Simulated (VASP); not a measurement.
# LaAgSb2: structure and properties in VASP, part 5 of 7

How well does r2SCAN reproduce what experiment finds for LaAgSb2? The cell is relaxed first, and properties follow on it. The start is a computed cell from the Materials Project.

VASP 6.6.1; r2SCAN; plane waves and PAW (La, Ag, Sb).

Still holding for the runs below: The k-mesh is coarse for a metal.

So far. Step 5 (Density of states (r2SCAN)): The finer mesh and the other smearing move the Fermi level by +0.23 eV from the 5×5×2 run, one measure of the sampling error in the zero of the bands above. Of the states within 0.3 eV of the Fermi level, the largest shares in the PAW spheres are Sb p 26 %, La f 6 % and Ag d 6 %. The rest lies in smaller channels or between the spheres.

### Step 7. Volume scan with r2SCAN

An equation of state needs energies on both sides of the minimum, all on one mesh and cutoff.

INCAR reads:

```
SYSTEM = LaAgSb2
PREC = Accurate
ENCUT = 400
EDIFF = 1E-06
NELM = 100
ISMEAR = 0
SIGMA = 0.05
LREAL = .FALSE.
ALGO = Normal
METAGGA = R2SCAN
LASPH = .TRUE.
NBANDS = 40
LORBIT = 11
LWAVE = .FALSE.
LCHARG = .FALSE.
KPAR = 4
ISIF = 2
```

POSCAR reads:

```
LaAgSb2
1.0
    4.3217742267      0.0000000000      0.0000000000
    0.0000000000      4.3217742267      0.0000000000
    0.0000000000      0.0000000000     10.8177687322
La Ag Sb
2 2 4
Direct
    0.0000000000      0.5000000000      0.2623327903
    0.5000000000      0.0000000000      0.7376672097
    0.0000000000      0.0000000000      0.0000000000
    0.5000000000      0.5000000000      0.0000000000
    0.0000000000      0.5000000000      0.8325542166
    0.5000000000      0.0000000000      0.1674457834
    0.0000000000      0.0000000000      0.5000000000
    0.5000000000      0.5000000000      0.5000000000
```

KPOINTS reads:

```
Automatic mesh
0
Gamma
5 5 2
0 0 0
```

PAW data sets: La, Ag and Sb (PBE family, release 64).

Started as:

```
> mpirun -np 4 vasp_std
```

What it wrote:

```text
[... set-up lines as in an earlier step ...]
 entering main loop
       N       E                     dE             d eps       ncg     rms          rms(c)
DAV:   1     0.407430604780E+03    0.40743E+03   -0.20331E+04   960   0.161E+03
DAV:   2    -0.838118798200E+02   -0.49124E+03   -0.45526E+03  1144   0.341E+02
DAV:   3    -0.204208374097E+03   -0.12040E+03   -0.11567E+03  1328   0.170E+02
DAV:   4    -0.226218833023E+03   -0.22010E+02   -0.20783E+02  1832   0.719E+01
DAV:   5    -0.228082122787E+03   -0.18633E+01   -0.17375E+01  1728   0.210E+01    0.121E+01
DAV:   6    -0.211560306221E+03    0.16522E+02   -0.38863E+01  1568   0.449E+01    0.129E+01
DAV:   7    -0.211648401137E+03   -0.88095E-01   -0.55022E+00  1688   0.170E+01    0.725E+00
DAV:   8    -0.211542887437E+03    0.10551E+00   -0.12433E+00  1488   0.752E+00    0.252E+00
DAV:   9    -0.211576710450E+03   -0.33823E-01   -0.19295E-01  1640   0.261E+00    0.588E-01
DAV:  10    -0.211572283526E+03    0.44269E-02   -0.46375E-02  1656   0.170E+00    0.274E-01
DAV:  11    -0.211574370243E+03   -0.20867E-02   -0.13513E-02  1848   0.584E-01    0.878E-02
DAV:  12    -0.211574824447E+03   -0.45420E-03   -0.12294E-03  1632   0.208E-01    0.333E-02
DAV:  13    -0.211574817337E+03    0.71096E-05   -0.21044E-04  1792   0.869E-02    0.161E-02
DAV:  14    -0.211574821623E+03   -0.42858E-05   -0.38947E-05  1632   0.331E-02    0.640E-03
DAV:  15    -0.211574821794E+03   -0.17120E-06   -0.11192E-05  1504   0.173E-02    0.434E-03
DAV:  16    -0.211574821148E+03    0.64653E-06   -0.30094E-06  1080   0.866E-03
   1 F= -.21157482E+03 E0= -.21157311E+03  d E =-.342670E-02
```

Wall time 68 s (4 MPI ranks of Intel Xeon Platinum 8488C (Sapphire Rapids), shared host); peak memory 1.1 GiB.

From OUTCAR (step 7):

```text
   ENCUT  =  400.0 eV  29.40 Ry    5.42 a.u.   7.05  7.05 17.64*2*pi/ulx,y,z

   NELECT =      64.0000    total number of electrons

 E-fermi :   8.5767

 k-point     1 :       0.0000    0.0000    0.0000
  band No.  band energies     occupation
    ...
     26       5.4003      2.00000
     27       7.2914      2.00000
     28       7.2914      2.00000
     29       7.4984      2.00000
     30       7.7834      2.00000
     31       9.0515      0.00000
     32       9.0515      0.00000
     33       9.2104      0.00000
     34      10.3548      0.00000
     35      10.9051      0.00000
    ...

  Total        6.5162170      6.5162170      5.5200497      0.0000000      0.0000000      0.0000000
  in kB       51.6706922     51.6706922     43.7715302      0.0000000      0.0000000      0.0000000
  external PRESSURE =      49.0376382 kB  Pullay stress =       0.0000000 kB

 POSITION                                       TOTAL-FORCE (eV/Angst)
 -----------------------------------------------------------------------------------
      0.00000      2.16089      2.83786         0.000000      0.000000     -0.046452
      2.16089      0.00000      7.97991        -0.000000     -0.000000      0.046452
      0.00000      0.00000      0.00000         0.000000     -0.000000      0.000000
      2.16089      2.16089      0.00000         0.000000      0.000000      0.000000
      0.00000      2.16089      9.00638         0.000000     -0.000000     -0.221707
      2.16089      0.00000      1.81139         0.000000      0.000000      0.221707
      0.00000      0.00000      5.40888         0.000000      0.000000      0.000000
      2.16089      2.16089      5.40888        -0.000000     -0.000000      0.000000
 -----------------------------------------------------------------------------------
    total drift:                                0.000000      0.000000     -0.000000

  FREE ENERGIE OF THE ION-ELECTRON SYSTEM (eV)
  ---------------------------------------------------
  free  energy   TOTEN  =      -211.5748211475 eV

  energy  without entropy=     -211.5713944495  energy(sigma->0) =     -211.57310780

[... 4 parts as in an earlier step ...]

[... 12 further parts left out ...]
```

The scan keeps the cell's shape and the fractional positions fixed.

This step gave:

| Quantity | Value |
| --- | --- |
| SCF cycles | 16 |
| irreducible k-points | 12 |
| free energy (TOTEN) | -211.5748 eV |
| energy at zero smearing | -211.5731 eV |
| Fermi energy | 8.577 eV |
| pressure | 4.904 GPa |

Force by atom:

```
atom  x (eV/Å)  y (eV/Å)  z (eV/Å)   size
 La1     0.000     0.000    -0.046  0.046
 La2     0.000     0.000     0.046  0.046
 Ag3     0.000     0.000     0.000  0.000
 Ag4     0.000     0.000     0.000  0.000
 Sb5     0.000     0.000    -0.222  0.222
 Sb6     0.000     0.000     0.222  0.222
 Sb7     0.000     0.000     0.000  0.000
 Sb8     0.000     0.000     0.000  0.000
```

The pressure here is 4.90 GPa.

### Step 8. Volume scan with r2SCAN (run 2)

INCAR is that of step 7.

Edit POSCAR of step 7 so:

```diff
@@ -2,5 +2,5 @@
 1.0
-    4.3217742267      0.0000000000      0.0000000000
-    0.0000000000      4.3217742267      0.0000000000
-    0.0000000000      0.0000000000     10.8177687322
+    4.3522102592      0.0000000000      0.0000000000
+    0.0000000000      4.3522102592      0.0000000000
+    0.0000000000      0.0000000000     10.8939527122
 La Ag Sb
```

KPOINTS is that of step 7.

Started as:

```
> mpirun -np 4 vasp_std
```

What it wrote:

```text
[... set-up lines as in an earlier step ...]
 entering main loop
       N       E                     dE             d eps       ncg     rms          rms(c)
DAV:   1     0.405641891079E+03    0.40564E+03   -0.20314E+04   960   0.160E+03
DAV:   2    -0.833285326697E+02   -0.48897E+03   -0.45341E+03  1152   0.339E+02
DAV:   3    -0.204553982943E+03   -0.12123E+03   -0.11574E+03  1384   0.168E+02
DAV:   4    -0.226077275010E+03   -0.21523E+02   -0.20049E+02  1848   0.721E+01
DAV:   5    -0.228070832468E+03   -0.19936E+01   -0.18601E+01  1664   0.205E+01    0.117E+01
DAV:   6    -0.211673380993E+03    0.16397E+02   -0.37415E+01  1552   0.439E+01    0.126E+01
DAV:   7    -0.211754819871E+03   -0.81439E-01   -0.52028E+00  1680   0.164E+01    0.710E+00
DAV:   8    -0.211649272941E+03    0.10555E+00   -0.11832E+00  1464   0.730E+00    0.249E+00
DAV:   9    -0.211686171946E+03   -0.36899E-01   -0.21186E-01  1672   0.272E+00    0.603E-01
DAV:  10    -0.211681003091E+03    0.51689E-02   -0.50558E-02  1648   0.179E+00    0.282E-01
DAV:  11    -0.211682957998E+03   -0.19549E-02   -0.12385E-02  1832   0.579E-01    0.997E-02
DAV:  12    -0.211683633019E+03   -0.67502E-03   -0.13162E-03  1664   0.177E-01    0.357E-02
DAV:  13    -0.211683614591E+03    0.18427E-04   -0.26797E-04  1832   0.107E-01    0.167E-02
DAV:  14    -0.211683617829E+03   -0.32379E-05   -0.44289E-05  1640   0.325E-02    0.806E-03
DAV:  15    -0.211683617458E+03    0.37131E-06   -0.11327E-05  1720   0.169E-02    0.466E-03
DAV:  16    -0.211683617451E+03    0.74597E-08   -0.12307E-06   904   0.640E-03
   1 F= -.21168362E+03 E0= -.21168142E+03  d E =-.439776E-02
```

The job ended after 68 s (4 MPI ranks; peak memory 1.1 GiB; 4.1 min of CPU time).

From OUTCAR (step 8):

```text
   ENCUT  =  400.0 eV  29.40 Ry    5.42 a.u.   7.10  7.10 17.77*2*pi/ulx,y,z

   NELECT =      64.0000    total number of electrons

 E-fermi :   8.2980

 k-point     1 :       0.0000    0.0000    0.0000
  band No.  band energies     occupation
    ...
     26       5.1761      2.00000
     27       7.0565      2.00000
     28       7.0565      2.00000
     29       7.2873      2.00000
     30       7.5593      2.00000
     31       8.7627      0.00000
     32       8.7627      0.00000
     33       8.9538      0.00000
     34      10.0749      0.00000
     35      10.5883      0.00000
    ...

  Total        4.1827534      4.1827534      3.5528585      0.0000000      0.0000000      0.0000000
  in kB       32.4763808     32.4763808     27.5856531      0.0000000      0.0000000      0.0000000
  external PRESSURE =      30.8461382 kB  Pullay stress =       0.0000000 kB

 POSITION                                       TOTAL-FORCE (eV/Angst)
 -----------------------------------------------------------------------------------
      0.00000      2.17611      2.85784        -0.000000     -0.000000     -0.036155
      2.17611      0.00000      8.03611         0.000000      0.000000      0.036155
      0.00000      0.00000      0.00000         0.000000     -0.000000      0.000000
      2.17611      2.17611      0.00000        -0.000000     -0.000000      0.000000
      0.00000      2.17611      9.06981         0.000000     -0.000000     -0.141149
      2.17611      0.00000      1.82415         0.000000      0.000000      0.141149
      0.00000      0.00000      5.44698         0.000000      0.000000      0.000000
      2.17611      2.17611      5.44698         0.000000     -0.000000      0.000000
 -----------------------------------------------------------------------------------
    total drift:                                0.000000      0.000000      0.000000

  FREE ENERGIE OF THE ION-ELECTRON SYSTEM (eV)
  ---------------------------------------------------
  free  energy   TOTEN  =      -211.6836174506 eV

  energy  without entropy=     -211.6792196941  energy(sigma->0) =     -211.68141857

[... 5 parts as in an earlier step ...]

[... 11 further parts left out ...]
```

This step gave:

```yaml
free_energy_toten: -211.6836 eV
energy_at_zero_smearing: -211.6814 eV
fermi_energy: 8.298 eV
pressure: 3.085 GPa
```

Force by atom:

```
atom  x (eV/Å)  y (eV/Å)  z (eV/Å)   size
 La1     0.000     0.000    -0.036  0.036
 La2     0.000     0.000     0.036  0.036
 Ag3     0.000     0.000     0.000  0.000
 Ag4     0.000     0.000     0.000  0.000
 Sb5     0.000     0.000    -0.141  0.141
 Sb6     0.000     0.000     0.141  0.141
 Sb7     0.000     0.000     0.000  0.000
 Sb8     0.000     0.000     0.000  0.000
```

The pressure falls from 4.90 to 3.08 GPa.

The run ends at a pressure of 3.08 GPa, with forces up to 0.14 eV/Å.

### Step 9. Volume scan with r2SCAN (run 3)

INCAR is that of step 8.

Edit POSCAR of step 8 so:

```diff
@@ -2,5 +2,5 @@
 1.0
-    4.3522102592      0.0000000000      0.0000000000
-    0.0000000000      4.3522102592      0.0000000000
-    0.0000000000      0.0000000000     10.8939527122
+    4.3822264509      0.0000000000      0.0000000000
+    0.0000000000      4.3822264509      0.0000000000
+    0.0000000000      0.0000000000     10.9690857947
 La Ag Sb
```

KPOINTS is that of step 8.

Started as:

```
> mpirun -np 4 vasp_std
```

What it wrote:

```text
[... set-up lines as in an earlier step ...]
 entering main loop
       N       E                     dE             d eps       ncg     rms          rms(c)
DAV:   1     0.404950891107E+03    0.40495E+03   -0.20355E+04   960   0.160E+03
DAV:   2    -0.841333485285E+02   -0.48908E+03   -0.45109E+03  1144   0.337E+02
DAV:   3    -0.203473175051E+03   -0.11934E+03   -0.11485E+03  1360   0.170E+02
DAV:   4    -0.226242078648E+03   -0.22769E+02   -0.21417E+02  1840   0.708E+01
[...]
DAV:  14    -0.211745794379E+03   -0.27778E-05   -0.62241E-05  1624   0.394E-02    0.969E-03
DAV:  15    -0.211745793331E+03    0.10477E-05   -0.11481E-05  1720   0.177E-02    0.519E-03
DAV:  16    -0.211745792850E+03    0.48170E-06   -0.12021E-06   840   0.802E-03
   1 F= -.21174579E+03 E0= -.21174322E+03  d E =-.513981E-02
```

The job ended after 84 s (4 MPI ranks; peak memory 1.2 GiB; 5.1 min of CPU time).

Parts of OUTCAR (step 9):

```text
  Total        2.0161541      2.0161541      1.7199353      0.0000000      0.0000000      0.0000000
  in kB       15.3346634     15.3346634     13.0816534      0.0000000      0.0000000      0.0000000
  external PRESSURE =      14.5836601 kB  Pullay stress =       0.0000000 kB

 POSITION                                       TOTAL-FORCE (eV/Angst)
 -----------------------------------------------------------------------------------
      0.00000      2.19111      2.87755        -0.000000      0.000000     -0.023654
      2.19111      0.00000      8.09153         0.000000      0.000000      0.023654
      0.00000      0.00000      0.00000        -0.000000     -0.000000      0.000000
      2.19111      2.19111      0.00000        -0.000000      0.000000      0.000000
      0.00000      2.19111      9.13236        -0.000000     -0.000000     -0.067234
      2.19111      0.00000      1.83673         0.000000      0.000000      0.067234
      0.00000      0.00000      5.48454        -0.000000      0.000000      0.000000
      2.19111      2.19111      5.48454        -0.000000     -0.000000      0.000000
 -----------------------------------------------------------------------------------
    total drift:                                0.000000      0.000000      0.000000

  FREE ENERGIE OF THE ION-ELECTRON SYSTEM (eV)
  ---------------------------------------------------
  free  energy   TOTEN  =      -211.7457928497 eV

  energy  without entropy=     -211.7406530434  energy(sigma->0) =     -211.74322295

[... 1 part as in an earlier step ...]

[... 2 further parts left out ...]
[key lines of the parts left out:]
E-fermi :   8.0316
```

The pressure falls from 3.08 to 1.46 GPa.

The run ends at a pressure of 1.46 GPa, with forces up to 0.067 eV/Å.

### Step 10. Volume scan with r2SCAN (run 4)

INCAR is that of step 9.

Edit POSCAR of step 9 so:

```diff
@@ -2,5 +2,5 @@
 1.0
-    4.3822264509      0.0000000000      0.0000000000
-    0.0000000000      4.3822264509      0.0000000000
-    0.0000000000      0.0000000000     10.9690857947
+    4.4118369873      0.0000000000      0.0000000000
+    0.0000000000      4.4118369873      0.0000000000
+    0.0000000000      0.0000000000     11.0432034876
 La Ag Sb
```

KPOINTS is that of step 9.

Started as:

```
> mpirun -np 4 vasp_std
```

What it wrote:

```text
[... set-up lines as in an earlier step ...]
 entering main loop
       N       E                     dE             d eps       ncg     rms          rms(c)
[... 1 cycle as in an earlier step ...]
DAV:   2    -0.836727114889E+02   -0.48911E+03   -0.45362E+03  1160   0.333E+02
DAV:   3    -0.202960528381E+03   -0.11929E+03   -0.11423E+03  1336   0.170E+02
[... 1 cycle as in an earlier step ...]
DAV:   5    -0.227938524183E+03   -0.19918E+01   -0.19506E+01  1656   0.215E+01    0.109E+01
[... 2 cycles as in an earlier step ...]
DAV:   8    -0.211730979732E+03    0.10279E+00   -0.11264E+00  1480   0.705E+00    0.242E+00
[... 1 cycle as in an earlier step ...]
DAV:  10    -0.211764609142E+03    0.56105E-02   -0.50154E-02  1696   0.173E+00    0.295E-01
[... 1 cycle as in an earlier step ...]
DAV:  12    -0.211766972665E+03   -0.25599E-03   -0.13759E-03  1752   0.198E-01    0.341E-02
DAV:  13    -0.211766959181E+03    0.13484E-04   -0.17122E-04  1808   0.872E-02    0.190E-02
DAV:  14    -0.211766956029E+03    0.31518E-05   -0.33552E-05  1592   0.291E-02    0.909E-03
DAV:  15    -0.211766955091E+03    0.93757E-06   -0.33073E-06  1200   0.116E-02
   1 F= -.21176696E+03 E0= -.21176417E+03  d E =-.556450E-02
```

The job ended after 76 s (4 MPI ranks; peak memory 1.2 GiB; 4.7 min of CPU time).

OUTCAR, selected parts (step 10):

```text
  Total        0.0061058      0.0061058      0.0197629      0.0000000      0.0000000      0.0000000
  in kB        0.0455111      0.0455111      0.1473086      0.0000000      0.0000000      0.0000000
  external PRESSURE =       0.0794436 kB  Pullay stress =       0.0000000 kB

 POSITION                                       TOTAL-FORCE (eV/Angst)
 -----------------------------------------------------------------------------------
      0.00000      2.20592      2.89699        -0.000000      0.000000     -0.011036
      2.20592      0.00000      8.14621         0.000000     -0.000000      0.011036
      0.00000      0.00000      0.00000        -0.000000      0.000000      0.000000
      2.20592      2.20592      0.00000        -0.000000     -0.000000      0.000000
      0.00000      2.20592      9.19407         0.000000      0.000000     -0.001418
      2.20592      0.00000      1.84914        -0.000000     -0.000000      0.001418
      0.00000      0.00000      5.52160        -0.000000      0.000000      0.000000
      2.20592      2.20592      5.52160        -0.000000     -0.000000      0.000000
 -----------------------------------------------------------------------------------
    total drift:                                0.000000      0.000000     -0.000000

  FREE ENERGIE OF THE ION-ELECTRON SYSTEM (eV)
  ---------------------------------------------------
  free  energy   TOTEN  =      -211.7669550913 eV

  energy  without entropy=     -211.7613905893  energy(sigma->0) =     -211.76417284

[... 2 parts as in an earlier step ...]

[... 1 further part left out ...]
[key lines of the parts left out:]
E-fermi :   7.7766
```

The pressure falls from 1.46 to 0.01 GPa.

The run ends at a pressure of 0.01 GPa, with forces up to 0.011 eV/Å.

### Step 11. Volume scan with r2SCAN (run 5)

INCAR is that of step 10.

Edit POSCAR of step 10 so:

```diff
@@ -2,5 +2,5 @@
 1.0
-    4.4118369873      0.0000000000      0.0000000000
-    0.0000000000      4.4118369873      0.0000000000
-    0.0000000000      0.0000000000     11.0432034876
+    4.4410553023      0.0000000000      0.0000000000
+    0.0000000000      4.4410553023      0.0000000000
+    0.0000000000      0.0000000000     11.1163394169
 La Ag Sb
```

KPOINTS is that of step 10.

Started as:

```
> mpirun -np 4 vasp_std
```

What it wrote:

```text
[... set-up lines as in an earlier step ...]
 entering main loop
       N       E                     dE             d eps       ncg     rms          rms(c)
DAV:   1     0.401611411365E+03    0.40161E+03   -0.20239E+04   960   0.157E+03
DAV:   2    -0.826436210475E+02   -0.48426E+03   -0.45144E+03  1144   0.333E+02
DAV:   3    -0.202770566346E+03   -0.12013E+03   -0.11441E+03  1384   0.168E+02
DAV:   4    -0.225710500068E+03   -0.22940E+02   -0.21993E+02  1832   0.712E+01
[...]
DAV:  13    -0.211751445084E+03   -0.20561E-03   -0.42408E-04  1632   0.138E-01    0.187E-02
DAV:  14    -0.211751435025E+03    0.10060E-04   -0.66237E-05  1624   0.536E-02    0.106E-02
DAV:  15    -0.211751434756E+03    0.26871E-06   -0.92600E-06  1408   0.221E-02
   1 F= -.21175143E+03 E0= -.21174858E+03  d E =-.570178E-02
```

Run time: 83 s. Hardware: 4 MPI ranks; peak memory 1.3 GiB.

From OUTCAR (step 11):

```text
  Total       -1.8754781     -1.8754781     -1.5693089      0.0000000      0.0000000      0.0000000
  in kB      -13.7052958    -13.7052958    -11.4679251      0.0000000      0.0000000      0.0000000
  external PRESSURE =     -12.9595056 kB  Pullay stress =       0.0000000 kB

 POSITION                                       TOTAL-FORCE (eV/Angst)
 -----------------------------------------------------------------------------------
      0.00000      2.22053      2.91618         0.000000      0.000000     -0.003658
      2.22053      0.00000      8.20016        -0.000000     -0.000000      0.003658
      0.00000      0.00000      0.00000         0.000000     -0.000000      0.000000
      2.22053      2.22053      0.00000        -0.000000      0.000000      0.000000
      0.00000      2.22053      9.25496        -0.000000     -0.000000      0.055145
      2.22053      0.00000      1.86138         0.000000      0.000000     -0.055145
      0.00000      0.00000      5.55817         0.000000     -0.000000      0.000000
      2.22053      2.22053      5.55817         0.000000      0.000000      0.000000
 -----------------------------------------------------------------------------------
    total drift:                                0.000000      0.000000      0.000000

  FREE ENERGIE OF THE ION-ELECTRON SYSTEM (eV)
  ---------------------------------------------------
  free  energy   TOTEN  =      -211.7514347560 eV

  energy  without entropy=     -211.7457329742  energy(sigma->0) =     -211.74858387

[... 1 part as in an earlier step ...]

[... 2 further parts left out ...]
[key lines of the parts left out:]
E-fermi :   7.5329
```

The pressure falls from 0.01 to -1.30 GPa.

The run ends at a pressure of -1.30 GPa, with forces up to 0.055 eV/Å.

(Continued in part 6 of 7.)

[Lines on the potential files, build, host, timing and source positions are cut from VASP's logs without a mark.]

[Logs are printed without paths, hosts, clocks, repeated set-up lines and the standing remarks that a program may print on its own settings, such as how far it seeks lower states.]

[Hosts, paths, dates, database ids (printed as entryN), source tags and the programs' standing remarks are cut or masked in the printed files.]

[A measured line is paired with the nearest computed mode of its activity, which favours agreement.]

[In band tables of VASP the shares of atoms and orbitals are scaled to a sum of 1 inside the atoms' spheres.]
